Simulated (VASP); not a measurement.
# Ta2PbSe4 in VASP: further runs, part 2 of 2

VASP 6.6.1. The steps go on from the part before.

## 3. Optical spectrum, revPBE+D2 (the (0 0 1) slab of TaPbSe2, cut from the database cell, not relaxed)

File INCAR:

```
SYSTEM = Ta2PbSe4
  ALGO = Normal
  CSHIFT = 0.1
  EDIFF = 1E-6
  ENCUT = 520
  GGA = RE
  ISIF = 2
  ISMEAR = -5
  IVDW = 1
  LASPH = .TRUE.
  LCHARG = .FALSE.
  LOPTICS = .TRUE.
  LREAL = .FALSE.
  LWAVE = .FALSE.
  NBANDS = 62
  NEDOS = 2000
  NELM = 60
  PREC = Accurate
  SIGMA = 0.05
```

File KPOINTS:

```
k-points
0
G
  9 9 1
  0 0 0
```

File POSCAR:

```
Ta2PbSe4
3.44
    1.000000328651      0.000000000000      0.000000000000
   -0.500000164337      0.866025688411      0.000000000000
    0.000000000000      0.000000000000      8.111337209302
Se Ta Pb
4 2 1
Direct
    0.6666666667      0.3333333334      0.2687883023
    0.6666666667      0.3333333334      0.3961222808
    0.6666666667      0.3333333334      0.6038777192
    0.6666666667      0.3333333334      0.7312116977
    0.0000000000      0.0000000000      0.3324552915
    0.0000000000      0.0000000000      0.6675447085
    0.6666666667      0.3333333334      0.5000000000
```

Potentials or basis: VASP PAW PBE potentials, release 64 (Se, Ta_pv, Pb_d).

Started as:

```sh
$ cat potpaw_PBE.64/Se/POTCAR potpaw_PBE.64/Ta_pv/POTCAR potpaw_PBE.64/Pb_d/POTCAR > POTCAR
$ mpirun -np 1 vasp_std > vasp.out
```

OUTCAR:

```text
SYSTEM = Ta2PbSe4
   EDIFF = 1E-6
   ENCUT = 520
   GGA = RE
   ISIF = 2
   ISMEAR = -5
   IVDW = 1
   LASPH = .TRUE.
   LREAL = .FALSE.
   NELM = 60
   PREC = Accurate
  IVDW =   1

 ion  position               nearest neighbor table
   1  0.667  0.333  0.269-   5 2.66   5 2.66   5 2.66
   2  0.667  0.333  0.396-   5 2.66   5 2.66   5 2.66   7 2.90
   3  0.667  0.333  0.604-   6 2.66   6 2.66   6 2.66   7 2.90
   4  0.667  0.333  0.731-   6 2.66   6 2.66   6 2.66
   5  0.000  0.000  0.332-   1 2.66   1 2.66   1 2.66   2 2.66   2 2.66   2 2.66
   6  0.000  0.000  0.668-   4 2.66   4 2.66   4 2.66   3 2.66   3 2.66   3 2.66
   7  0.667  0.333  0.500-   2 2.90   3 2.90

  LATTYP: Found a hexagonal cell.
 ALAT       =     3.4400011306
 C/A-ratio  =     8.1113345435

  Lattice vectors:

 A1 = (   3.4400011306,   0.0000000000,   0.0000000000)
 A2 = (  -1.7200005653,   2.9791283681,   0.0000000000)
 A3 = (   0.0000000000,   0.0000000000,  27.9030000000)

Analysis of symmetry for initial positions (statically):
=====================================================================
[... 181 lines left out ...]
  band No.  band energies     occupation
      1     -34.2020      2.00000
      2     -34.2020      2.00000
      3     -34.1528      2.00000
      4     -34.1528      2.00000
      5     -34.1528      2.00000
      6     -34.1528      2.00000
[... 529 lines left out ...]
     41       5.5684      0.00000
     42       6.1866      0.00000
 [bands above 42 left out]

------------------------ aborting loop because EDIFF is reached ----------------------------------------

  DFT-D2 method for vdW energy calculation

  Number of pair interactions contributing to vdW energy:   50999

  Edisp (eV):   -5.27702

  FORCE on cell =-STRESS in cart. coord.  units (eV):
  Direction    XX          YY          ZZ          XY          YZ          ZX
  --------------------------------------------------------------------------------------
  -------------------------------------------------------------------------------------
  Total       0.86766     0.86766    -8.87279    -0.00000     0.00000     0.00000
  in kB       4.86138     4.86138   -49.71325    -0.00000     0.00000     0.00000
  external pressure =      -13.33 kB  Pullay stress =        0.00 kB

 VOLUME and BASIS-vectors are now :
 -----------------------------------------------------------------------------
  energy-cutoff  :      520.00
  volume of cell :      285.96
      direct lattice vectors                 reciprocal lattice vectors
     3.440001131  0.000000000  0.000000000     0.290697579  0.167834325  0.000000000
    -1.720000565  2.979128368  0.000000000     0.000000000  0.335668651  0.000000000
     0.000000000  0.000000000 27.903000000     0.000000000  0.000000000  0.035838440

 POSITION                                       TOTAL-FORCE (eV/Angst)
 -----------------------------------------------------------------------------------
      1.72000      0.99304      7.50000         0.000000     -0.000000      1.125179
      1.72000      0.99304     11.05300         0.000000      0.000000     -1.467208
      1.72000      0.99304     16.85000        -0.000000      0.000000      1.467208
      1.72000      0.99304     20.40300        -0.000000     -0.000000     -1.125179
      0.00000      0.00000      9.27650         0.000000     -0.000000      0.298897
      0.00000      0.00000     18.62650        -0.000000     -0.000000     -0.298897
      1.72000      0.99304     13.95150        -0.000000      0.000000      0.000000
 -----------------------------------------------------------------------------------
    total drift:                               -0.000000     -0.000000      0.000000

  FREE ENERGIE OF THE ION-ELECTRON SYSTEM (eV)
  ---------------------------------------------------
  free  energy   TOTEN  =       -48.9086742924 eV

  energy  without entropy=      -48.9086742924  energy(sigma->0) =      -48.90867429
```

OSZICAR:

```text
N       E                     dE             d eps       ncg     rms          rms(c)
DAV:   1     0.518610035771E+03    0.51861E+03   -0.26345E+04  1584   0.847E+02
DAV:   2     0.535936215144E+01   -0.51325E+03   -0.47998E+03  1676   0.246E+02
DAV:   3    -0.440552044345E+02   -0.49415E+02   -0.48075E+02  1908   0.831E+01
DAV:   4    -0.460113663221E+02   -0.19562E+01   -0.19473E+01  1800   0.177E+01
DAV:   5    -0.460758597337E+02   -0.64493E-01   -0.64437E-01  2058   0.346E+00    0.190E+01
DAV:   6    -0.439304513134E+02    0.21454E+01   -0.26301E+00  1900   0.860E+00    0.876E+00
DAV:   7    -0.437914777669E+02    0.13897E+00   -0.14488E+00  1696   0.425E+00    0.337E+00
DAV:   8    -0.436366796405E+02    0.15480E+00   -0.33893E-01  1702   0.261E+00    0.835E-01
DAV:   9    -0.436378096339E+02   -0.11300E-02   -0.94281E-02  1848   0.990E-01    0.428E-01
DAV:  10    -0.436332781039E+02    0.45315E-02   -0.26830E-02  1912   0.442E-01    0.294E-01
DAV:  11    -0.436331816475E+02    0.96456E-04   -0.39536E-03  1810   0.163E-01    0.192E-01
DAV:  12    -0.436323065918E+02    0.87506E-03   -0.70342E-04  1744   0.886E-02    0.601E-02
DAV:  13    -0.436318674542E+02    0.43914E-03   -0.30561E-04  1730   0.532E-02    0.372E-02
DAV:  14    -0.436317795509E+02    0.87903E-04   -0.33282E-05  1672   0.198E-02    0.208E-02
DAV:  15    -0.436316439859E+02    0.13557E-03   -0.41605E-05  1616   0.178E-02    0.873E-03
DAV:  16    -0.436316688375E+02   -0.24852E-04   -0.71181E-06  1502   0.811E-03    0.726E-03
DAV:  17    -0.436316546255E+02    0.14212E-04   -0.15470E-05  1474   0.865E-03    0.418E-03
DAV:  18    -0.436316545228E+02    0.10279E-06   -0.22635E-06  1370   0.355E-03
   1 F= -.48908674E+02 E0= -.48908674E+02  d E =0.000000E+00
```

stdout:

```text
POSCAR found type information on POSCAR SeTaPb
 POSCAR found :  3 types and       7 ions
 scaLAPACK will be used
 -----------------------------------------------------------------------------
|                                                                             |
[... 39 lines left out ...]
|     means of the tetrahedron method is not supported for metallic           |
|     systems. VASP will skip the calculation of the optical properties.      |
|     Please rerun with ISMEAR > -4.                                          |
|                                                                             |
 -----------------------------------------------------------------------------
```

It took 2.6 min on 1 thread of Intel Xeon 6975P-C (Granite Rapids), shared host; peak memory 0.53 GiB.

Results:

```
Free energy                : -48.9087 eV
Largest force              : 1.467 eV/Å
Band gap on the k mesh     : none (metal or under the smearing width)
Dispersion energy per atom : -0.754 eV
```

Forces on the atoms (eV/Å):
```
Se   0.000  0.000  1.125
Se   0.000  0.000 -1.467
Se   0.000  0.000  1.467
Se   0.000  0.000 -1.125
Ta   0.000  0.000  0.299
Ta   0.000  0.000 -0.299
Pb   0.000  0.000  0.000
```

Levels at points of the mesh, in eV from the Fermi level:
```
           k point  band 26  band 27  band 28  band 29  band 30  band 31  band 32  band 33  band 34  band 35
(0.00, 0.00, 0.00)    -0.66    -0.65    -0.65    -0.18     0.37     2.23     2.70     2.70     2.77     2.77
```

Caveat: atom-pairwise D2, TS and ULG terms overbind metals; the PAW data sets were made with another functional, which shifts forces and pressure a little; tetrahedron occupations give inexact forces and stress in metals.
